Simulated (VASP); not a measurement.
# WS2 (Tungstenite): interstitial Li from one void to a neighbouring one

Wanted: the minimum-energy path in WS2 (Tungstenite) for this move: interstitial Li from one void to a neighbouring one. The start is a cell from a database of measured crystal structures.

Program: VASP 6.6.1. Level of theory: PBE, no spin polarisation; plane waves and PAW (W, S), in the first sound run; inputs show where later runs differ. Results are calculated unless marked as measured.

This is a report of a sequence of runs, with most program output left out.

The database entry behind the starting cell differs from later determinations by our own check (an axis about 1.4 % long against later determinations), so it need not match the best structure at ambient conditions.

### Step 1. The host crystal

Symmetry: P6_3/mmc, No. 194, hexagonal system. Conventional cell: a = 3.180 Å, b = 3.180 Å, c = 12.500 Å, α = 90.00°, β = 90.00°, γ = 120.00°. Nearest to W lie 6 S at 2.41 Å. S has 3 W at 2.41 Å nearest. Farther neighbours and most contacts between anions are not listed.

### Step 2. Relax the host

The later steps need the crystal at this functional's own lattice; a raised cutoff keeps the stress reliable while the cell changes.

INCAR reads:

```
SYSTEM = WS2
PREC = Accurate
ENCUT = 350
EDIFF = 1E-06
NELM = 120
ISMEAR = 0
SIGMA = 0.1
LREAL = .FALSE.
ALGO = Normal
GGA = PE
NBANDS = 24
LASPH = .TRUE.
LORBIT = 11
LWAVE = .FALSE.
LCHARG = .FALSE.
KPAR = 5
IBRION = 2
NSW = 40
ISIF = 3
EDIFFG = -0.02
POTIM = 0.4
```

POSCAR reads:

```
WS2
1.0
    3.1800000000      0.0000000000      0.0000000000
   -1.5900000000      2.7539607840      0.0000000000
    0.0000000000      0.0000000000     12.5000000000
W S
2 4
Direct
    0.6666666667      0.3333333333      0.7500000000
    0.3333333333      0.6666666667      0.2500000000
    0.6666666667      0.3333333333      0.3750000000
    0.3333333333      0.6666666667      0.8750000000
    0.6666666667      0.3333333333      0.1250000000
    0.3333333333      0.6666666667      0.6250000000
```

KPOINTS reads:

```
Automatic mesh
0
Gamma
7 7 2
0 0 0
```

PAW data sets: W and S (PBE family, release 64).

Run with:

```
> mpirun -np 5 vasp_std
```

Run time: 1.7 min. Hardware: 5 MPI ranks of Intel Xeon Platinum 8259CL at 2.50GHz (Skylake/Cascade Lake), shared host; peak memory 1 GiB.

This run has no spin polarisation, although W can carry a moment. The gap is read on the k-mesh alone, so it is an upper bound where the band edges lie off the mesh. The data set W keeps the semicore shell frozen, which is cheaper and a little less accurate. The run keeps the 24 symmetry operations of its start, so it cannot find a distortion of lower symmetry.

Step by step:

```
step  energy less that of the first step (eV)  largest force (eV/Å)  pressure (GPa)  volume (Å³)
   1                                   0.0000                0.0700            1.46       109.47
   2                                   0.0024                0.4203           -1.95       111.58
   3                                  -0.0061                0.1584           -0.14       110.43
   4                                  -0.0110                0.1594            0.00       110.64
   5                                  -0.0203                0.1605            0.45       111.27
   6                                  -0.0174                0.1536            1.48       112.48
   7                                  -0.0228                0.1509            0.87       111.75
   8                                  -0.0254                0.1519            0.77       112.09
   9                                  -0.0323                0.1547            0.39       113.11
  10                                  -0.0415                0.1547           -0.26       115.16
  11                                  -0.0440                0.1390           -1.34       119.31
  12                                  -0.0455                0.1408           -0.90       117.59
  13                                  -0.0477                0.0957            0.41       117.92
  14                                  -0.0483                0.0207            0.01       117.82
  15                                  -0.0486                0.0146            0.07       117.87
  16                                  -0.0487                0.0071            0.17       117.94
  17                                  -0.0488                0.0364           -0.12       118.22
  18                                  -0.0488                0.0152            0.01       118.08
```

```
conventional cell, symmetrised  before   after  change
                         a (Å)   3.180   3.180  -0.0 %
                         b (Å)   3.180   3.180  -0.0 %
                         c (Å)  12.500  13.485  +7.9 %
              volume (Å³/atom)   18.24   19.68  +7.9 %
```

The atoms that moved most (Å, as changes of fractional coordinates times the final cell):

```
atom     dx     dy      dz  length
  S4  0.000  0.000  -0.115   0.115
  S6  0.000  0.000   0.115   0.115
  S5  0.000  0.000   0.115   0.115
  S3  0.000  0.000  -0.115   0.115
```

Final coordinates:

```xyz
6
Lattice="3.1799 0.0000 0.0000 -1.5899 2.7539 0.0000 0.0000 0.0000 13.4845" Properties=species:S:1:pos:R:3 pbc="T T T"
W     1.5899    0.9180   10.1134
W     0.0000    1.8359    3.3711
S     1.5899    0.9180    4.9416
S     0.0000    1.8359   11.6839
S     1.5899    0.9180    1.8006
S     0.0000    1.8359    8.5429
```

This step gave:

| Quantity | Value |
| --- | --- |
| electronic cycles | 152 |
| electrons | 36 |
| free energy (TOTEN) | -47.42 eV |
| Fermi energy | 5.425 eV |
| metallic | no |
| gap on the k-mesh | 1.471 eV |
| least direct gap on the k-mesh | 2.381 eV |

The run ended after 18 ionic steps, 0.049 eV below its first step, once forces and stress met EDIFFG = -0.02.

An edge changed by 8 % against the database cell. Without a dispersion term, weakly bound directions of a crystal swell by this much or more.

### Step 3. Relax the host again, on a new basis

The volume changed by more than 5 %, so the plane waves of the start no longer fit; a second relaxation removes that error.

Edit INCAR of step 2 so:

```diff
@@ -17,3 +17,3 @@
 IBRION = 2
-NSW = 40
+NSW = 30
 ISIF = 3
```

POSCAR reads:

```
WS2
1.0
    3.1798941756      0.0000000000      0.0000000000
   -1.5899470878      2.7538691374      0.0000000000
    0.0000000000      0.0000000000     13.4845026101
W S
2 4
Direct
    0.6666666667      0.3333333333      0.7500000000
    0.3333333333      0.6666666667      0.2500000000
    0.6666666667      0.3333333333      0.3664671739
    0.3333333333      0.6666666667      0.8664671739
    0.6666666667      0.3333333333      0.1335328261
    0.3333333333      0.6666666667      0.6335328261
```

KPOINTS is that of step 2.

Run with:

```
> mpirun -np 5 vasp_std
```

Wall time 74 s (5 MPI ranks); peak memory 1.1 GiB.

Step by step:

```
step  energy less that of the first step (eV)  largest force (eV/Å)  pressure (GPa)  volume (Å³)
   1                                   0.0000                0.0162            0.14       118.08
   2                                  -0.0001                0.0427           -0.10       118.32
   3                                  -0.0001                0.0383           -0.07       118.28
   4                                  -0.0002                0.0325           -0.05       118.34
   5                                  -0.0005                0.0152           -0.01       118.52
   6                                  -0.0007                0.0204            0.05       118.88
   7                                  -0.0008                0.0193            0.02       118.93
   8                                  -0.0009                0.0170            0.00       119.06
   9                                  -0.0013                0.0110           -0.05       119.34
  10                                  -0.0018                0.0009           -0.16       119.89
  11                                  -0.0024                0.0186           -0.34       120.98
  12                                  -0.0028                0.0016           -0.16       121.09
  13                                  -0.0031                0.0296            0.17       121.26
  14                                  -0.0031                0.0263            0.12       121.24
  15                                  -0.0030                0.0142           -0.01       121.17
```

```
conventional cell, symmetrised  before   after  change
                         a (Å)   3.180   3.183  +0.1 %
                         b (Å)   3.180   3.183  +0.1 %
                         c (Å)  13.485  13.812  +2.4 %
              volume (Å³/atom)   19.68   20.19  +2.6 %
```

The atoms that moved most (Å, as changes of fractional coordinates times the final cell):

```
atom     dx     dy      dz  length
  S4  0.000  0.000  -0.040   0.040
  S6  0.000  0.000   0.040   0.040
  S5  0.000  0.000   0.040   0.040
  S3  0.000  0.000  -0.040   0.040
```

Final coordinates:

```cif
data_structure
_symmetry_space_group_name_H-M 'P 1'
_symmetry_Int_Tables_number 1
_cell_length_a 3.1827
_cell_length_b 3.1827
_cell_length_c 13.8122
_cell_angle_alpha 90.000
_cell_angle_beta 90.000
_cell_angle_gamma 120.000
_cell_volume 121.17
loop_
_atom_site_label
_atom_site_type_symbol
_atom_site_fract_x
_atom_site_fract_y
_atom_site_fract_z
_atom_site_occupancy
W1 W 0.66667 0.33333 0.75000 1
W2 W 0.33333 0.66667 0.25000 1
S3 S 0.66667 0.33333 0.36355 1
S4 S 0.33333 0.66667 0.86355 1
S5 S 0.66667 0.33333 0.13645 1
S6 S 0.33333 0.66667 0.63645 1
```

This step gave:

| Item | Value |
| --- | --- |
| electronic cycles | 99 |
| free energy (TOTEN) | -47.44 eV |
| Fermi energy | 5.129 eV |
| gap on the k-mesh | 1.554 eV |
| least direct gap on the k-mesh | 2.386 eV |

The run ended after 15 ionic steps, 0.003 eV below its first step, once forces and stress met EDIFFG = -0.02.

### Step 4. Relax the start

This step: PBE, no spin polarisation; plane waves and PAW (W, S, Li) (VASP 6.6.1).

System of this step: Tungstenite. The cell holds 25 atoms: 8 W, 16 S and 1 Li. Cell: a = 6.365 Å, b = 6.365 Å, c = 13.812 Å, α = 90.0°, β = 90.0°, γ = 120.0°. It derives from WS2 (Tungstenite). Nearest the centre at fractional (0.000, 0.250, 0.000): Li25 at 1.57 Å, S13 at 2.08 Å, S19 at 2.11 Å, S15 at 3.08 Å, S18 at 3.08 Å, S16 at 3.08 Å, S17 at 3.09 Å, W5 at 3.56 Å. The cell carries charge +1.

A path needs two true minima; the start is relaxed with symmetry off.

This cell carries charge +1, set by NELECT and balanced by a uniform background.

INCAR reads:

```
SYSTEM = LiW8S16
PREC = Normal
ENCUT = 280
EDIFF = 1E-05
NELM = 120
ISMEAR = 0
SIGMA = 0.05
LREAL = Auto
ALGO = Fast
GGA = PE
NELECT = 144
NBANDS = 90
LASPH = .TRUE.
LORBIT = 11
LWAVE = .FALSE.
LCHARG = .FALSE.
NCORE = 5
IBRION = 2
NSW = 60
ISIF = 2
EDIFFG = -0.05
POTIM = 0.4
MAXMIX = 40
ISYM = 0
```

POSCAR reads:

```
LiW8S16
1.0
    6.3653693234      0.0000000000      0.0000000000
   -3.1826846616      5.5125715384      0.0000000000
    0.0000000000      0.0000000000     13.8121848871
W S Li
8 16 1
Direct
    0.3359096039      0.1696475554      0.7504784718
    0.3308811590      0.6699513618      0.7506463490
    0.8327003943      0.1687750042      0.7505278997
    0.8343090571      0.6667697845      0.7507916387
    0.1640572023      0.3327422845      0.2493018928
    0.1686202996      0.8334774479      0.2495765236
    0.6637433532      0.3324002216      0.2500117899
    0.6681481994      0.8380282885      0.2514577336
    0.3213881199      0.1598131927      0.3633011023
    0.3323943665      0.6674417785      0.3638688532
    0.8379703409      0.1626321765      0.3630074008
    0.8409248670      0.6690129509      0.3645142854
    0.1620619911      0.3273539998      0.8637966601
    0.1647827289      0.8288804131      0.8625648617
    0.6647264923      0.3299057075      0.8634118771
    0.6670312291      0.8334624427      0.8628210630
    0.3368154992      0.1698998834      0.1369104156
    0.3320896959      0.6693211529      0.1357197447
    0.8341513971      0.1627781459      0.1377699739
    0.8310050193      0.6621361172      0.1359913029
    0.1673315092      0.3343230396      0.6350236230
    0.1635493522      0.8340574401      0.6357699763
    0.6687844209      0.3360889239      0.6340583894
    0.6696875074      0.8377764392      0.6360150104
   -0.0011829837      0.0027291939      0.0003669898
```

KPOINTS reads:

```
Automatic mesh
0
Gamma
2 2 1
0 0 0
```

Potentials, in the order of the species: W, S and Li (PBE family, release 64).

Run with:

```
> mpirun -np 5 vasp_std
```

Wall time 92 s (5 MPI ranks); peak memory 0.66 GiB; 7.1 min of CPU time.

The steps of the relaxation:

```
step  energy less that of the first step (eV)  largest force (eV/Å)
   1                                   0.0000                1.3768
   2                                  -0.1462                0.6348
   3                                  -0.1591                0.4864
   4                                  -0.1864                0.2356
   5                                  -0.1873                0.2547
   6                                  -0.1980                0.0958
   7                                  -0.1982                0.1070
   8                                  -0.2005                0.0719
   9                                  -0.2013                0.0625
  10                                  -0.2019                0.0324
```

The atoms that moved most (Å):

```
atom      dx      dy      dz  length
  S9   0.060   0.039   0.001   0.071
 S11  -0.047   0.022   0.005   0.052
 S12  -0.039  -0.023  -0.015   0.048
  W8   0.003  -0.032  -0.013   0.035
 S14  -0.013   0.031   0.007   0.034
 S17  -0.020  -0.025  -0.002   0.032
 S13   0.007   0.028  -0.011   0.031
 S24  -0.015  -0.027   0.005   0.031
```

The relaxed structure:

```cif
data_structure
_symmetry_space_group_name_H-M 'P 1'
_symmetry_Int_Tables_number 1
_cell_length_a 6.3654
_cell_length_b 6.3654
_cell_length_c 13.8122
_cell_angle_alpha 90.000
_cell_angle_beta 90.000
_cell_angle_gamma 120.000
_cell_volume 484.66
loop_
_atom_site_label
_atom_site_type_symbol
_atom_site_fract_x
_atom_site_fract_y
_atom_site_fract_z
_atom_site_occupancy
W1 W 0.33384 0.16728 0.74924 1
W2 W 0.33292 0.66703 0.75055 1
W3 W 0.83250 0.16750 0.74923 1
W4 W 0.83244 0.66603 0.74923 1
W5 W 0.16690 0.33384 0.25054 1
W6 W 0.16697 0.83244 0.25050 1
W7 W 0.66644 0.33256 0.24932 1
W8 W 0.66565 0.83221 0.25054 1
S9 S 0.33431 0.16688 0.36338 1
S10 S 0.33310 0.66635 0.36424 1
S11 S 0.83264 0.16663 0.36340 1
S12 S 0.83262 0.66478 0.36344 1
S13 S 0.16575 0.33249 0.86298 1
S14 S 0.16545 0.83446 0.86306 1
S15 S 0.66642 0.33378 0.86287 1
S16 S 0.66775 0.83457 0.86302 1
S17 S 0.33149 0.16542 0.13679 1
S18 S 0.33333 0.66634 0.13692 1
S19 S 0.83378 0.16535 0.13686 1
S20 S 0.83399 0.66736 0.13678 1
S21 S 0.16685 0.33479 0.63638 1
S22 S 0.16675 0.83280 0.63637 1
S23 S 0.66619 0.33352 0.63550 1
S24 S 0.66493 0.83294 0.63635 1
Li25 Li 0.99886 0.00206 0.00021 1
```

A gap read on the k-mesh alone can miss the band edges.

This step gave:

* electronic cycles: 82
* electrons: 144
* free energy (TOTEN): -198.4437 eV
* Fermi energy: 5.079 eV
* gap on the k-mesh: 1.672 eV
* least direct gap on the k-mesh: 2.510 eV

The run ended after 10 ionic steps, 0.202 eV below its first step, once the forces on the free atoms met EDIFFG = -0.05.

### Step 5. Relax the end

The end state is relaxed in the same way, so that both ends share their errors.

This cell carries charge +1, set by NELECT and balanced by a uniform background.

INCAR is that of step 4.

POSCAR reads:

```
LiW8S16
1.0
    6.3653693234      0.0000000000      0.0000000000
   -3.1826846616      5.5125715384      0.0000000000
    0.0000000000      0.0000000000     13.8121848871
W S Li
8 16 1
Direct
    0.3355219658      0.1654141996      0.7478543318
    0.3321789314      0.6650491705      0.7511226664
    0.8309833098      0.1607498301      0.7482694076
    0.8373433177      0.6691329022      0.7490729296
    0.1674716575      0.3349499057      0.2506782480
    0.1698850949      0.8342638813      0.2498626889
    0.6677685204      0.3371636430      0.2467407701
    0.6662908747      0.8334530600      0.2479360992
    0.3331975875      0.1643037730      0.3648029890
    0.3341525906      0.6690944020      0.3653190534
    0.8329479096      0.1634894883      0.3613614431
    0.8386405810      0.6662628906      0.3625571318
    0.1667726957      0.3326388794      0.8647880710
    0.1667982112      0.8333832178      0.8625194625
    0.6662665794      0.3295823916      0.8645183775
    0.6686890461      0.8278016644      0.8599830796
    0.3398935442      0.1759106203      0.1349964923
    0.3304720559      0.6688034876      0.1352284661
    0.8311119032      0.1654036718      0.1372161656
    0.8325639621      0.6676748452      0.1361902087
    0.1634325326      0.3321729810      0.6350696526
    0.1646484036      0.8292558670      0.6348633207
    0.6711479648      0.3331403772      0.6363677783
    0.6675104653      0.8318064343      0.6361149098
    0.0018481303      0.5010246247     -0.0016786580
```

KPOINTS is that of step 4.

Run with:

```
> mpirun -np 5 vasp_std
```

Run time: 83 s. Hardware: 5 MPI ranks; peak memory 0.65 GiB; 6.4 min of CPU time.

The steps of the relaxation:

```
step  energy less that of the first step (eV)  largest force (eV/Å)
   1                                   0.0000                1.4412
   2                                  -0.1524                0.6060
   3                                  -0.1579                0.2869
   4                                  -0.1819                0.2350
   5                                  -0.1832                0.3461
   6                                  -0.1914                0.0794
   7                                  -0.1914                0.0783
   8                                  -0.1928                0.0539
   9                                  -0.1934                0.0548
  10                                  -0.1940                0.0280
```

The atoms that moved most (Å):

```
atom      dx      dy      dz  length
 S17  -0.010  -0.043   0.017   0.047
  W7   0.004  -0.017   0.043   0.046
 S16  -0.021   0.019   0.034   0.045
 S12  -0.038   0.013   0.002   0.041
 S10   0.009  -0.003  -0.037   0.038
  W2   0.016   0.001  -0.033   0.037
 S21   0.030  -0.007   0.011   0.033
 S15   0.007   0.014  -0.028   0.032
```

Final coordinates:

```
W S Li
1.0
     6.36537    0.00000    0.00000
    -3.18268    5.51257    0.00000
     0.00000    0.00000   13.81218
W S Li
8 16 1
Direct
  0.33379 0.16497 0.74998
  0.33477 0.66531 0.74871
  0.83314 0.16350 0.74875
  0.83326 0.66519 0.74872
  0.16789 0.33400 0.24987
  0.16819 0.83575 0.24981
  0.66680 0.33402 0.24985
  0.66754 0.83430 0.24858
  0.33455 0.16832 0.36356
  0.33533 0.66860 0.36267
  0.83333 0.16630 0.36278
  0.83377 0.66860 0.36272
  0.16622 0.33211 0.86251
  0.16647 0.83030 0.86242
  0.66860 0.33215 0.86246
  0.66700 0.83118 0.86246
  0.33446 0.16808 0.13621
  0.33280 0.66704 0.13614
  0.83480 0.16893 0.13604
  0.83516 0.66701 0.13606
  0.16749 0.33088 0.63589
  0.16776 0.83286 0.63588
  0.66599 0.33070 0.63588
  0.66705 0.83116 0.63502
  0.00138 0.50067 0.99879
```

This step gave:

```
electronic cycles              : 76
free energy (TOTEN)            : -198.4430 eV
Fermi energy                   : 5.086 eV
least direct gap on the k-mesh : 2.509 eV
```

The run ended after 10 ionic steps, 0.194 eV below its first step, once the forces on the free atoms met EDIFFG = -0.05.

[end of part 1 of 2]

[Lines on the potential files, build, host, timing and source positions are cut from VASP's logs without a mark.]

[Logs are printed without paths, hosts, clocks, repeated set-up lines and the standing remarks that a program may print on its own settings, such as how far it seeks lower states.]

[Hosts, paths, dates, database ids (printed as entryN), source tags and the programs' standing remarks are cut or masked in the printed files.]

[Runs that stopped without an error message from VASP are left out.]
